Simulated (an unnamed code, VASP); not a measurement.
# TaSeS: VASP beside the unnamed code

Wanted: the spread between two codes on one cell, functional and k mesh. Of the first pair: The structure shown is the start of the unnamed-code relaxation below; VASP solves that cell, so the two are compared at the walk's first step.

Calculated with the unnamed code; plane waves, with VASP 6.6.1 beside it; PBE.

**1. The starting structure**

The cell holds 3 atoms: 1 Ta, 1 Se and 1 S. Cell: a = 3.456 Å, b = 3.456 Å, c = 30.223 Å, α = 90.0°, β = 90.0°, γ = 60.0°. As first built, before any earlier steps moved the atoms or strained the cell (in the runner's words): the S of the upper face replaced by Se in a single layer of TaS2. Vacuum lies along c. The height across the vacuum is the one that the program set for its solve, not the one typed.

**2. The unnamed code: relaxation, PBE**

The unnamed code runs on its default PAW (the set named soft_2) files.

The two programs are compared at the cell with which this relaxation starts, whose forces are those of its first step.

input.yaml

```yaml
crystal:
  lattice:
    - [3.45619959, 0.0, 0.0]
    - [1.7280998, 2.99315664, 0.0]
    - [0.0, 0.0, 19.10141279]
  atoms:
    - { symbol: Ta, position: [0.66666667, 0.66666667, 0.50004444] }
    - { symbol: Se, position: [0.0, 0.0, 0.58406694] }
    - { symbol: S, position: [0.0, 0.0, 0.41593306] }
  periodic: [true, true, false]
kpoints:
  mp_grid: { grid: [9, 9, 1] }
scf:
  occupations: { method: fermi_dirac, width: 0.05 }
hamiltonian:
  xc: pbe
  pseudopotentials: { kind: paw }
output:
  forces: true
  stress: true
relax:
  f_tol: 0.02
  max_steps: 50
  cell: {}
```

On the command line:

```
dft run input.yaml --threads 4 --pin off --max-ram 8192MiB --backend cpu --events-out ev --progress --plain --runs-dir out
```

Numbers of over 12 decimals in the logs are rounded to 6 here.

Output:

```text
Warning: crystal.periodic: the lattice vector that does not repeat stood 0.000° off the slab's normal, 19.101 Å along it as the deck builds it. The run solves the slab on a vector along the normal, 30.223 Å long, with every atom where it was (on the deck's vector they left 15.89 Å outside them, and the widest stretch free of ions among them is 1.61 Å). A fractional position that the run reports is one of the run's ce [...]
crystal.periodic: the lattice vector that does not repeat stood 0.000° off the slab's normal, 19.101 Å along it as the deck builds it. The run solves the slab on a vector along the normal, 30.223 Å long, with every atom where it was (on the deck's vector they left 15.89 Å outside them, and the widest stretch free of ions among them is 1.61 Å). A fractional position that the run reports is one of the run's cell, which [...]
Engine: dft, x86_64-unknown-linux-gnu
Pseudopotentials: kind: paw
Pseudopotential: Ta, paw, valence charge 13, recommended cutoff 420 eV (normal), Ta.paw
Pseudopotential: Se, paw, valence charge 16, recommended cutoff 420 eV (normal), Se.paw
Pseudopotential: S, paw, valence charge 6, recommended cutoff 420 eV (normal), S.paw
Functional definition: PBE
  parameter kappa = 0.804
  parameter beta = 0.066725
  exchange = pbe_x(kappa = kappa, mu = beta*pi^2/3)
  correlation = pbe_c(beta = beta)
Crystal: 3 atoms, lattice volume = 312.657 Å³
Basis set: ecut = 420 eV, 6083 PW (Γ), exchange–correlation on 48×48×432 points (8 copies of the dense FFT grid, shifted against one another)
Bands: 22, of which v1, the nominal top of the filled ones, is band 18 counted from 1 (17 counted from 0)
Symmetry: 6 space group operations
Space group: P3m1 (ITA 156), of the structure as read, at distance tolerance 6.8e-5 Å
k-points: 12 of 81 (time reversal used)
Non-local potential: Ta, projectors of the file, l = 0: 3, l = 1: 2, l = 2: 2, l = 3: 1
Non-local potential: Se, projectors of the file, l = 0: 2, l = 1: 2, l = 2: 3, l = 3: 1
Non-local potential: S, projectors of the file, l = 0: 2, l = 1: 2, l = 2: 2
PAW form: soft (Blöchl's): semilocal exchange-correlation on the pseudo side does not see the compensation charge
PAW one-centre angular grid: Ta, 590 points (default); XC on 64 Gauss nodes
PAW one-centre angular grid: Se, 590 points (default); XC on 64 Gauss nodes
PAW one-centre angular grid: S, 110 points (default); XC on 64 Gauss nodes
Initial density: superposition of atomic densities (neutral atoms: chi_scale 0, normalization atom), corrected by the library's trained network
Initial wavefunctions: pseudopotential atomic-orbital guess
Functional: x = pbe(κ = 0.804, μ = 0.219515), c = pbe(β = 0.066725)
SCF iter   1: F=—  HF=-16306.069794 eV  |F-HF|=—  |Δ(HF+E_count)|=         —  Δρ=1.80e-3  dr2=3.23e-2  ethr=1.77e-3  ⟨swp⟩=13.2  Hψ=1990  notcnv=0
[...]
SCF iter   7: F=-16306.215885 eV  HF=-16306.215885 eV  |F-HF|=1.17e-7  |Δ(HF+E_count)|=   9.73e-7  Δρ=3.13e-6  dr2=2.91e-8  ethr=8.57e-10  ⟨swp⟩=7.2  Hψ=1159  notcnv=0
SCF 3 converged in 7 iterations: F = -16306.215885 eV  dr2 = 2.91e-8
relax step   3: F+E_penalty+E_count = -16306.21588523 eV  Δ(F+E_penalty+E_count) = -6.560e-2 eV  max|allowed force component| = 6.803e-2 eV/Å  Δτ_max = 0.0609 Å  P = -0.519 N/m  Ω = 306.633 Å³  energy of the carried Pulay correction = +1.814e-4 eV  fix = [c, alpha, beta]  reactions: c -0.000 N/m  (7 SCF iters, dr2 threshold 3.00e-7 eV, accepted)
[...]
relax step   4: F+E_penalty+E_count = -16306.21691599 eV  Δ(F+E_penalty+E_count) = -1.031e-3 eV  max|allowed force component| = 1.438e-1 eV/Å  Δτ_max = 0.0171 Å  P = +0.001 N/m  Ω = 303.348 Å³  energy of the carried Pulay correction = +2.818e-4 eV  fix = [c, alpha, beta]  reactions: c +0.000 N/m  (6 SCF iters, dr2 threshold 3.00e-7 eV, accepted)
[...]
relax step   5: F+E_penalty+E_count = -16306.21778188 eV  Δ(F+E_penalty+E_count) = -8.659e-4 eV  max|allowed force component| = 1.975e-2 eV/Å  Δτ_max = 0.0096 Å  P = +0.080 N/m  Ω = 303.840 Å³  energy of the carried Pulay correction = +2.667e-4 eV  fix = [c, alpha, beta]  reactions: c +0.000 N/m  (5 SCF iters, dr2 threshold 3.00e-7 eV, accepted)
[...]
relax step   6: F+E_penalty+E_count = -16306.21780901 eV  Δ(F+E_penalty+E_count) = -2.713e-5 eV  max|allowed force component| = 1.112e-3 eV/Å  Δτ_max = 0.0009 Å  P = -0.003 N/m  Ω = 304.048 Å³  energy of the carried Pulay correction = +2.603e-4 eV  fix = [c, alpha, beta]  reactions: c -0.000 N/m  (5 SCF iters, dr2 threshold 9.19e-9 eV, accepted)
[...]
relax step   7: F+E_penalty+E_count = -16306.21757350 eV  Δ(F+E_penalty+E_count) = +2.355e-4 eV  max|allowed force component| = 1.077e-3 eV/Å  Δτ_max = 0.0000 Å  P = -0.006 N/m  Ω = 304.048 Å³  fix = [c, alpha, beta]  reactions: c -0.000 N/m  stress off target by 5.82e-3 N/m on what of the cell is left free  SCF on the basis re-selected at this cell (its energy is not comparable with the rows above)  (6 SCF iters)
basis re-selected at this cell: Δ(F+E_penalty+E_count) = +2.355e-4 eV, ΔP = -0.003 N/m vs the last step (what re-selecting the basis moved, of the pressure what is left beyond the Pulay correction that the steps carried, after the strain that the cell walked since its last selection, with what the two solves' SCF thresholds leave and, on support functions, any second-order correction that the steps lacked; it is no m [...]
SCF converged after 6 iterations
Free energy (F): -16306.217573 eV
Harris-Foulkes:  -16306.217573 eV  (|F-HF|=4.11e-10)
Internal energy: -16306.196201 eV  (E = F + TS)
E sigma→0 (E₀):  -16306.206887 eV
Entropy (-TS):   -0.021372 eV (-7.124 meV/atom)
Fermi energy:    -5.601578 eV
--- Per-component energies (eV) ---
  E_band       = -1097.280515
  E_kinetic    = 590.998863
  E_local      = -69886.301691  (includes V_loc(G=0)·N_el)
  E_nonlocal   = -553.298151
  E_hartree    = 34520.008453
  E_xc         = -419.952685
  E_vxc        = -389.854513  (∫ρ·V_xc dr)
  E_paw        = -10908.033066  (= ΣΔE_a)
  E_vpaw       = 101.158308  (= ΣTr[D̂ρ^β])
  E_aug_tail   = -0.000431  (compensation charges beyond the density's cutoff)
  E_ewald      = 30350.382507
  E_smearing   = -0.021372  (= −TS)
  E_closure    = -0.000000  (closes the sum)
  Σ components = -16306.217573   (vs F -16306.217573, Δ=0.00e0)
--- Forces (eV/Å), atoms counted from 1 ---
  atom   1  Ta     0.00000000    -0.00000000     0.00107680
  atom   2  Se     0.00000000    -0.00000000    -0.00103345
  atom   3  S     -0.00000000    -0.00000000    -0.00004351
  max |Σ_I F_I| component: 1.71e-7 eV/Å
--- 2D stress c σ (N/m, compression-positive) ---
       -0.005818       0.000000      -0.000000
        0.000000      -0.005818       0.000000
       -0.000000       0.000000      -0.000000
  P = ½ c Tr σ = -0.0058 N/m
--- Relaxed structure (6 steps of the walk, 6 accepted, 1 SCFs on fresh bases) ---
  F+E_penalty+E_count = -16306.21757350 eV   max|allowed force component| = 1.077e-3 eV/Å   (the final SCF, on the basis selected at the relaxed cell)
  cell:  # Å, volume = 304.0483 Å³
    - [3.408285, -2.8467308306520375e-9, 0]
    - [1.704142, 2.951661, 0]
    - [0, 0, 30.223189]
  atoms:
    - { symbol: Ta, position: [0.666667, 0.666667, 0.313598] }
    - { symbol: Se, position: [-2.845323591161162e-19, 1.55471372525452e-18, 0.370660] }
    - { symbol: S, position: [-1.7056113210595247e-19, 9.319633587680905e-19, 0.263787] }
```

Run time: 6.1 s. Hardware: 4 threads of AMD EPYC 9R45 (Zen 5), shared host; peak memory 0.66 GiB.

**3. VASP: single point, PBE, start cell, pair 1**

The same cell, functional, mesh and smearing now go to VASP, with its own data sets.

Lines of VASP's logs that name or quote its potential files are left out.

INCAR

```
SYSTEM = TaSeS
PREC = Accurate
ENCUT = 400
EDIFF = 1E-06
NELM = 120
ISMEAR = -1
SIGMA = 0.05
LREAL = .FALSE.
ALGO = Normal
GGA = PE
NBANDS = 17
LASPH = .TRUE.
LORBIT = 11
LWAVE = .FALSE.
LCHARG = .FALSE.
ISIF = 2
LDIPOL = .TRUE.
IDIPOL = 3
DIPOL = 0.5 0.5 0.316
LVHAR = .TRUE.
GGA_COMPAT = .FALSE.
NELMDL = -8
```

POSCAR

```
TaSeS
1.0
    3.4562000000      0.0000000000      0.0000000000
    1.7281000000      2.9931570000      0.0000000000
    0.0000000000      0.0000000000     30.2231890000
Ta Se S
1 1 1
Direct
    0.6666666667      0.6666666667      0.3160339897
    0.0000000000      0.0000000000      0.3691372211
    0.0000000000      0.0000000000      0.2628746093
```

KPOINTS

```
Automatic mesh
0
Gamma
9 9 1
0 0 0
```

The projector-augmented-wave data sets are Ta_pv, Se and S (PBE family, release 64).

On the command line:

```
mpirun -np 1 vasp_std
```

Output:

```text
[banner, memory and clock lines left out]
running    1 mpi-ranks, on    1 nodes
 distrk:  each k-point on    1 cores,    1 groups
 distr:  one band on    1 cores,    1 groups

 POSCAR found type information on POSCAR TaSeS
 POSCAR found :  3 types and       3 ions
 LDA part: xc-table for (Slater+PW92), standard interpolation
 POSCAR, INCAR and KPOINTS ok, starting setup
 FFT: planning ... GRIDC
 FFT: planning ... GRID_SOFT
 FFT: planning ... GRID
 WAVECAR not read
 entering main loop
       N       E                     dE             d eps       ncg     rms          rms(c)
DAV:   1     0.118934104215E+03    0.11893E+03   -0.86925E+03   528   0.768E+02
DAV:   2    -0.948291831085E+01   -0.12842E+03   -0.12547E+03   551   0.174E+02
DAV:   3    -0.234143135803E+02   -0.13931E+02   -0.13866E+02   588   0.582E+01
DAV:   4    -0.236119344956E+02   -0.19762E+00   -0.19715E+00   600   0.843E+00
DAV:   5    -0.236165951013E+02   -0.46606E-02   -0.46529E-02   575   0.120E+00
DAV:   6    -0.236167874630E+02   -0.19236E-03   -0.19233E-03   573   0.242E-01
DAV:   7    -0.236167962072E+02   -0.87442E-05   -0.87438E-05   614   0.494E-02
DAV:   8    -0.236167966386E+02   -0.43142E-06   -0.43173E-06   539   0.103E-02    0.159E+01
DAV:   9    -0.222316755108E+02    0.13851E+01   -0.68744E+00   466   0.155E+01    0.777E+00
DAV:  10    -0.221350349343E+02    0.96641E-01   -0.12594E+00   484   0.586E+00    0.282E+00
DAV:  11    -0.221034004540E+02    0.31634E-01   -0.22736E-01   526   0.296E+00    0.637E-01
DAV:  12    -0.221018425989E+02    0.15579E-02   -0.14059E-02   533   0.793E-01    0.374E-01
DAV:  13    -0.221007599230E+02    0.10827E-02   -0.42824E-03   518   0.400E-01    0.114E-01
DAV:  14    -0.221006026056E+02    0.15732E-03   -0.40838E-04   549   0.120E-01    0.493E-02
[...]
DAV:  20    -0.221008488218E+02   -0.49489E-04   -0.10422E-06   425   0.476E-03    0.120E-03
DAV:  21    -0.221008766697E+02   -0.27848E-04   -0.91986E-07   436   0.274E-03    0.122E-03
DAV:  22    -0.221008984432E+02   -0.21774E-04   -0.12679E-06   433   0.302E-03    0.522E-04
DAV:  23    -0.221009015673E+02   -0.31241E-05   -0.46650E-08   371   0.813E-04    0.295E-04
DAV:  24    -0.221009085509E+02   -0.69836E-05   -0.27762E-07   347   0.122E-03    0.258E-04
DAV:  25    -0.221009100046E+02   -0.14537E-05   -0.29365E-08   356   0.544E-04    0.150E-04
DAV:  26    -0.221009115533E+02   -0.15487E-05   -0.29244E-08   357   0.462E-04    0.131E-04
DAV:  27    -0.221009118586E+02   -0.30529E-06   -0.33908E-09   246   0.192E-04
   1 F= -.22100912E+02 E0= -.22090428E+02  d E =-.209679E-01
```

[end of part 1 of 2]

[Lines on the potential files, build, host, timing and source positions are cut from VASP's logs without a mark.]

[Logs are printed without paths, hosts, clocks, repeated set-up lines and the standing remarks that a program may print on its own settings, such as how far it seeks lower states.]

[Hosts, paths, dates, database ids (printed as entryN), source tags and the programs' standing remarks are cut or masked in the printed files.]

[VASP runs that did not converge can be left out without a line of their own.]
